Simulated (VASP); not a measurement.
# ScF3 (R-3c) in VASP: single point with r2SCAN

Aim: the single point of ScF3 with r2SCAN.

All numbers are computed with VASP 6.6.1; they aren't measurements. Logs are shortened: lines on timing, memory, paths and dates and some standing lists are left out, and cuts for length are marked.

### 1 The cell of the first run

It takes space group R-3c (No. 167, trigonal). The conventional cell has a = 5.011 Å, b = 5.011 Å, c = 14.165 Å, α = 90.00°, β = 90.00°, γ = 120.00°. Within 2.6 Å of Sc (site symmetry -3) lie 6 F at 1.98 Å. F (site symmetry 2) has 2 Sc at 1.98 Å within 2.6 Å.

### 2 Single point, r2SCAN

POSCAR reads:

```
ScF3
1.0
    2.5055760000      4.3397760000      0.0000000000
   -2.5055760000      4.3397760000      0.0000000000
    0.0000000000     -2.8931840000      4.7216930000
Sc F
2 6
Direct
    0.0000000000      0.0000000000      0.0000000000
    0.5000000000      0.5000000000      0.5000000000
    0.8809000000      0.2500000000      0.7500000000
    0.6191000000      0.8809000000      0.7500000000
    0.2500000000      0.6191000000      0.7500000000
    0.1191000000      0.7500000000      0.2500000000
    0.3809000000      0.1191000000      0.2500000000
    0.7500000000      0.3809000000      0.2500000000
```

INCAR.step1 reads:

```
SYSTEM = ScF3
PREC = Accurate
ENCUT = 520
ISMEAR = -1
SIGMA = 0.1
LREAL = .FALSE.
LASPH = .TRUE.
NELM = 60
NBANDS = 42
GGA = PE
ALGO = Normal
EDIFF = 1E-4
LWAVE = .TRUE.
LCHARG = .FALSE.
```

INCAR.step2 reads:

```
SYSTEM = ScF3
PREC = Accurate
ENCUT = 520
EDIFF = 1E-7
ISMEAR = -1
SIGMA = 0.1
LREAL = .FALSE.
LASPH = .TRUE.
NELM = 60
ALGO = Normal
ISIF = 2
LWAVE = .FALSE.
LCHARG = .TRUE.
METAGGA = R2SCAN
LMIXTAU = .TRUE.
LELF = .TRUE.
LVHAR = .TRUE.
NBANDS = 42
ISTART = 1
```

KPOINTS reads:

```
Automatic mesh
0
G
  6 6 6
  0 0 0
```

Potentials or basis: VASP PAW PBE potentials, release 64 (Sc_sv, F).

On the command line:

```sh
$ cat potpaw_PBE.64/Sc_sv/POTCAR potpaw_PBE.64/F/POTCAR > POTCAR
$ cp INCAR.step1 INCAR
$ mpirun -np 1 vasp_std > vasp.out
$ cp INCAR.step2 INCAR
$ mpirun -np 1 vasp_std > vasp.out
```

OUTCAR:

```text
SYSTEM = ScF3
   PREC = Accurate
   ENCUT = 520
   EDIFF = 1E-7
   ISMEAR = -1
   LREAL = .FALSE.
   LASPH = .TRUE.
   NELM = 60
   ISIF = 2
   METAGGA = R2SCAN
   ISTART = 1

 ion  position               nearest neighbor table
   1  0.000  0.000  0.000-   4 1.98   7 1.98   6 1.98   3 1.98   5 1.98   8 1.98
   2  0.500  0.500  0.500-   4 1.98   7 1.98   5 1.98   8 1.98   3 1.98   6 1.98
   3  0.881  0.250  0.750-   1 1.98   2 1.98
   4  0.619  0.881  0.750-   1 1.98   2 1.98
   5  0.250  0.619  0.750-   2 1.98   1 1.98
   6  0.119  0.750  0.250-   1 1.98   2 1.98
   7  0.381  0.119  0.250-   1 1.98   2 1.98
   8  0.750  0.381  0.250-   2 1.98   1 1.98

  LATTYP: Found a trigonal (rhomboedric) cell.
 ALAT       =     5.5375919218
 COS(alpha) =     0.5905477521

  Lattice vectors:

 A1 = (   2.5055760000,   1.4465920000,   4.7216930000)
 A2 = (  -2.5055760000,   1.4465920000,   4.7216930000)
 A3 = (   0.0000000000,  -2.8931840000,   4.7216930000)

Analysis of symmetry for initial positions (statically):
=====================================================================
 Subroutine PRICEL returns:
 Original cell was already a primitive cell.

 Routine SETGRP: Setting up the symmetry group for a
 trigonal (rhombohedral) supercell.

 Subroutine GETGRP returns: Found 12 space group operations
 (whereof  6 operations were pure point group operations)
 out of a pool of 12 trial point group operations.

The static configuration has the point symmetry S_6 .
 The point group associated with its full space group is D_3d.

Analysis of symmetry for dynamics (positions and initial velocities):
=====================================================================
 Subroutine PRICEL returns:
 Original cell was already a primitive cell.

 Routine SETGRP: Setting up the symmetry group for a
 trigonal (rhombohedral) supercell.

 Subroutine GETGRP returns: Found 12 space group operations
 (whereof  6 operations were pure point group operations)
 out of a pool of 12 trial point group operations.

The dynamic configuration has the point symmetry S_6 .
 The point group associated with its full space group is D_3d.

 Subroutine INISYM returns: Found 12 space group operations
 (whereof  6 operations are pure point group operations),
 and found     1 'primitive' translations

----------------------------------------------------------------------------------------

                                     Primitive cell

  volume of cell :     102.6840

  direct lattice vectors                    reciprocal lattice vectors
     2.505576000  4.339776000  0.000000000     0.199554913  0.115213320  0.070596147
    -2.505576000  4.339776000  0.000000000    -0.199554913  0.115213320  0.070596147
     0.000000000 -2.893184000  4.721693000     0.000000000  0.000000000  0.211788441

  length of vectors
     5.011144263  5.011144263  5.537589588     0.240998108  0.240998108  0.211788441

  position of ions in fractional coordinates (direct lattice)
     0.000000000  0.000000000  0.000000000
     0.500000000  0.500000000  0.500000000
     0.880900000  0.250000000  0.750000000
     0.619100000  0.880900000  0.750000000
     0.250000000  0.619100000  0.750000000
     0.119100000  0.750000000  0.250000000
     0.380900000  0.119100000  0.250000000
     0.750000000  0.380900000  0.250000000

  ion indices of the primitive-cell ions
   primitive index   ion index
                 1           1
                 2           2
                 3           3
                 4           4
                 5           5
                 6           6
                 7           7
                 8           8

----------------------------------------------------------------------------------------

 KPOINTS: Automatic mesh

Automatic generation of k-mesh.
 Grid dimensions read from file:
 generate k-points for:    6    6    6

 Generating k-lattice:

  Cartesian coordinates                     Fractional coordinates (reciprocal lattice)
     0.033259152  0.019202220  0.011766025     0.166666667  0.000000000  0.000000000
    -0.033259152  0.019202220  0.011766025     0.000000000  0.166666667  0.000000000
     0.000000000  0.000000000  0.035298074     0.000000000  0.000000000  0.166666667

  Length of vectors
     0.040166351  0.040166351  0.035298074

  Shift w.r.t. Gamma in fractional coordinates (k-lattice)
     0.000000000  0.000000000  0.000000000

 Subroutine IBZKPT returns following result:
 ===========================================

 Found     32 irreducible k-points:

 Following reciprocal coordinates:
            Coordinates               Weight
  0.000000  0.000000  0.000000      1.000000
  0.166667 -0.000000 -0.000000      6.000000
  0.333333  0.000000 -0.000000      6.000000
  0.500000  0.000000 -0.000000      3.000000
  0.166667  0.166667 -0.000000      6.000000
  0.333333  0.166667 -0.000000     12.000000
[... 16 lines left out ...]
  0.333333  0.333333  0.166667      6.000000
  0.500000  0.333333  0.166667     12.000000
 [... further k-points ...]
   k-points           NKPTS =     32   k-points in BZ     NKDIM =     32   number of bands    NBANDS=     42
   number of dos      NEDOS =    301   number of ions     NIONS =      8
   total plane-waves  NPLWV =  67200
   dimension x,y,z NGX =    40 NGY =   40 NGZ =   42
   dimension x,y,z NGXF=    80 NGYF=   80 NGZF=   84
   ions per type =               2   6
   NGX,Y,Z   is equivalent  to a cutoff of  13.27, 13.27, 12.61 a.u.
   NGXF,Y,Z  is equivalent  to a cutoff of  26.54, 26.54, 25.22 a.u.
 SYSTEM =  ScF3
   PREC   = accura    normal or accurate (medium, high low for compatibility)
   ISTART =      1    job   : 0-new  1-cont  2-samecut
   ICHARG =      0    charge: 1-file 2-atom 10-const
   ISPIN  =      1    spin polarized calculation?
   LNONCOLLINEAR =      F non collinear calculations
   LSORBIT =      F    spin-orbit coupling
   LASPH  =      T    aspherical Exc in radial PAW
   ENCUT  =  520.0 eV  38.22 Ry    6.18 a.u.   9.32  9.32 10.30*2*pi/ulx,y,z
   NELM   =     60;   NELMIN=  2; NELMDL=  0     # of ELM steps
   EDIFF  = 0.1E-06   stopping-criterion for ELM
   LREAL  =      F    real-space projection
   EDIFFG = 0.1E-05   stopping-criterion for IOM
   NSW    =      0    number of steps for IOM
   IBRION =     -1    ionic relax: 0-MD 1-quasi-New 2-CG
   NFREE  =      0    steps in history (QN), initial steepest desc. (CG)
   ISIF   =      2    stress and relaxation
   ISYM   =      2    0-nonsym 1-usesym 2-fastsym
   POTIM  = 0.5000    time-step for ionic-motion
   TEBEG  =    0.0;   TEEND  =   0.0 temperature during run
   PSTRESS=    0.0 pullay stress
   NELECT =      64.0000    total number of electrons
   NUPDOWN=      -1.0000    fix difference up-down
   EMIN   =  10.00;   EMAX   =-10.00  energy-range for DOS
   EFERMI =   0.00;   METHOD = LEGACY
   ISMEAR =    -1;   SIGMA  =   0.10  broadening in eV -4-tet -1-fermi 0-gaus
   EFERMI_NEDOS =   21; number of points for ismear=-14 and -15
   IALGO  =     38    algorithm
   IMIX   =      4    mixing-type and parameters
     AMIX     =   0.40;   BMIX     =  1.00
     AMIX_MAG =   1.60;   BMIX_MAG =  1.00
  volume/ion in A,a.u.               =      12.84        86.62
  Fermi-wavevector in a.u.,A,eV,Ry     =   1.398408  2.642608 26.606809  1.955545
  Thomas-Fermi vector in A             =   2.521569
   LORBIT       =      0    0 simple, 1 ext, 2 COOP (PROOUT), +10 PAW based schemes
   METAGGA = R2SCAN    functional components
   LHFCALC =     F    Hartree Fock is set to
   AEXX    =    0.0000 exact exchange contribution
   IVDW    =     0    specifies the selected vdW correction
   LEPSILON=     F    determine dielectric tensor
   LRPA    =     F    only Hartree local field effects (RPA)
 non-spin polarized calculation
  energy-cutoff  :      520.00
  volume of cell :      102.68
 maximum number of plane-waves:      2814
 NGX is ok and might be reduce to    40
   NGX = 19   NGY = 19   NGZ = 21

 number of electron      63.9999993 magnetization

 Free energy of the ion-electron system (eV)
  ---------------------------------------------------
  ext. energy  EPLUGINS =         0.00000000
  ---------------------------------------------------
  free energy    TOTEN  =       -74.93063389 eV

  energy without entropy =      -74.93063389  energy(sigma->0) =      -74.93063389

 E-fermi :  -0.5328     XC(G=0): -10.1243

 val. band max:       -2.9318182293   @ k =  -0.1667   0.1667   0.0000
 cond. band min:       4.8617120653   @ k =   0.5000   0.5000  -0.0000
 fundamental gap:      7.7935302945
 Fermi energy:        -0.5328089453

 k-point     1 :       0.0000    0.0000    0.0000
  band No.  band energies     occupation
      1     -49.9512      2.00000
      2     -49.9206      2.00000
      3     -28.4229      2.00000
      4     -28.3252      2.00000
      5     -28.3251      2.00000
      6     -27.6787      2.00000
[... 34 lines left out ...]
     41       7.1241      0.00000
     42       9.0647      0.00000

 k-point     2 :       0.1667   -0.0000   -0.0000
  band No.  band energies     occupation
      1     -49.9491      2.00000
      2     -49.9226      2.00000
      3     -28.3803      2.00000
      4     -28.2928      2.00000
      5     -28.2908      2.00000
      6     -27.7385      2.00000
[... 34 lines left out ...]
     41       7.1656      0.00000
     42       8.8972      0.00000

 k-point     3 :       0.3333    0.0000   -0.0000
  band No.  band energies     occupation
      1     -49.9435      2.00000
      2     -49.9282      2.00000
      3     -28.2594      2.00000
      4     -28.1988      2.00000
      5     -28.1917      2.00000
      6     -27.8869      2.00000
[... 897 lines left out ...]
      4     -28.3522      2.00000
      5     -28.3080      2.00000
      6     -27.7238      2.00000
[... 34 lines left out ...]
     41       7.8504      0.00000
     42       8.8335      0.00000

 k-point    24 :       0.5000    0.3333    0.1667
  band No.  band energies     occupation
      1     -49.9383      2.00000
      2     -49.9332      2.00000
      3     -28.3901      2.00000
      4     -28.3829      2.00000
      5     -28.2206      2.00000
      6     -27.8737      2.00000
[... 34 lines left out ...]
     41       8.1031      0.00000
     42       8.7041      0.00000

 [... further k-points ...]

------------------------ aborting loop because EDIFF is reached ----------------------------------------

  FORCE on cell =-STRESS in cart. coord.  units (eV):
  Direction    XX          YY          ZZ          XY          YZ          ZX
  --------------------------------------------------------------------------------------
  -------------------------------------------------------------------------------------
  Total        6.3744940      6.3744677      6.2523613      0.0000000     -0.0000000      0.0000000
  in kB       99.4611924     99.4607829     97.5555575      0.0000000     -0.0000000      0.0000000
  external PRESSURE =      98.8258443 kB  Pullay stress =       0.0000000 kB

 VOLUME and BASIS-vectors are now :
 -----------------------------------------------------------------------------
  energy-cutoff  :      520.00
  volume of cell :      102.68
      direct lattice vectors                 reciprocal lattice vectors
     2.505576000  4.339776000  0.000000000     0.199554913  0.115213320  0.070596147
    -2.505576000  4.339776000  0.000000000    -0.199554913  0.115213320  0.070596147
     0.000000000 -2.893184000  4.721693000     0.000000000  0.000000000  0.211788441

 POSITION                                       TOTAL-FORCE (eV/Angst)
 -----------------------------------------------------------------------------------
      0.00000      0.00000      0.00000        -0.000000     -0.000000     -0.000000
      0.00000      2.89318      2.36085        -0.000000     -0.000000     -0.000000
      1.58077      2.73796      3.54127         0.219966      0.380992     -0.000000
     -0.65596      4.33978      3.54127        -0.439933     -0.000000      0.000000
     -0.92481      1.60181      3.54127         0.219966     -0.380992     -0.000000
     -1.58077      3.04840      1.18042        -0.219966     -0.380992      0.000000
      0.65596      1.44659      1.18042         0.439933     -0.000000     -0.000000
      0.92481      4.18456      1.18042        -0.219966      0.380992      0.000000
 -----------------------------------------------------------------------------------
    total drift:                                0.000000     -0.000000     -0.000000

  FREE ENERGIE OF THE ION-ELECTRON SYSTEM (eV)
  ---------------------------------------------------
  free  energy   TOTEN  =       -74.9306338905 eV

  energy  without entropy=      -74.9306338903  energy(sigma->0) =      -74.93063389
```

It took 8.4 min on 1 thread of Intel Xeon Platinum 8559C (Emerald Rapids), shared host; peak memory 0.33 GiB.

Results:

```yaml
Free_energy: -74.9306 eV
Pressure: 9.9 GPa
Largest_force: 0.440 eV/Å
Band_gap_on_the_k_mesh: 7.79 eV (least direct gap 7.84 eV)
```

Forces in eV/Å, atoms in the order of the input:
```
Sc   0.000  0.000  0.000
Sc   0.000  0.000  0.000
F    0.220  0.381  0.000
F   -0.440  0.000  0.000
F    0.220 -0.381  0.000
F   -0.220 -0.381  0.000
F    0.440  0.000  0.000
F   -0.220  0.381  0.000
```

Caveat: the cell stands under pressure; the PAW data sets were made with another functional, which shifts forces and pressure a little. A k mesh can miss the band edges.
